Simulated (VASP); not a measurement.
AlOs, 2 atoms in the cell. It takes space group Cmmm (No. 65, orthorhombic). The conventional cell has a = 4.160 Å, b = 4.319 Å, c = 2.998 Å, α = 90.00°, β = 90.00°, γ = 90.00°. Al (site symmetry mmm) is surrounded by 8 Os at 2.56 to 2.63 Å. Os (site symmetry mmm) is surrounded by 8 Al at 2.56 to 2.63 Å. The cell comes from a database or a generator and needn't be the stable form of this composition. The cell isn't the ideal one: strain +0.0375 x Voigt [0, 0, 0, 1, 0, 0], atoms carried along.

| Item | Value |
| --- | --- |
| Program | VASP 6.6.1 |
| Task | single point |
| Functional | PBE |
| Potentials or basis | VASP PAW PBE potentials, release 64 (Al, Os) |
| Cutoff | 520 eV |
| k mesh | 16 × 16 × 16 |
| Occupations | gaussian, width 0.15 eV |
| Spin | no spin polarisation |
| Dipole correction | no |
| Further INCAR settings | ALGO = Fast; EDIFF = 1e-06; NBANDS = 12 |

Potentials or basis: VASP PAW PBE potentials, release 64 (Al, Os).

Run with:

```sh
$ cat potpaw_PBE.64/Al/POTCAR potpaw_PBE.64/Os/POTCAR > POTCAR
$ mpirun -np 1 vasp_std > vasp.out
```

Hardware: 1 thread of Intel(R) Xeon(R) 6975P-C (Granite Rapids), with other jobs on the host.

Problem. Estimate the wall time of this run.

Solution. It took 54 s on 1 thread of Intel(R) Xeon(R) 6975P-C (Granite Rapids) (shared host), peak memory 0.34 GiB. Counts: scf iterations 15, k points 657.
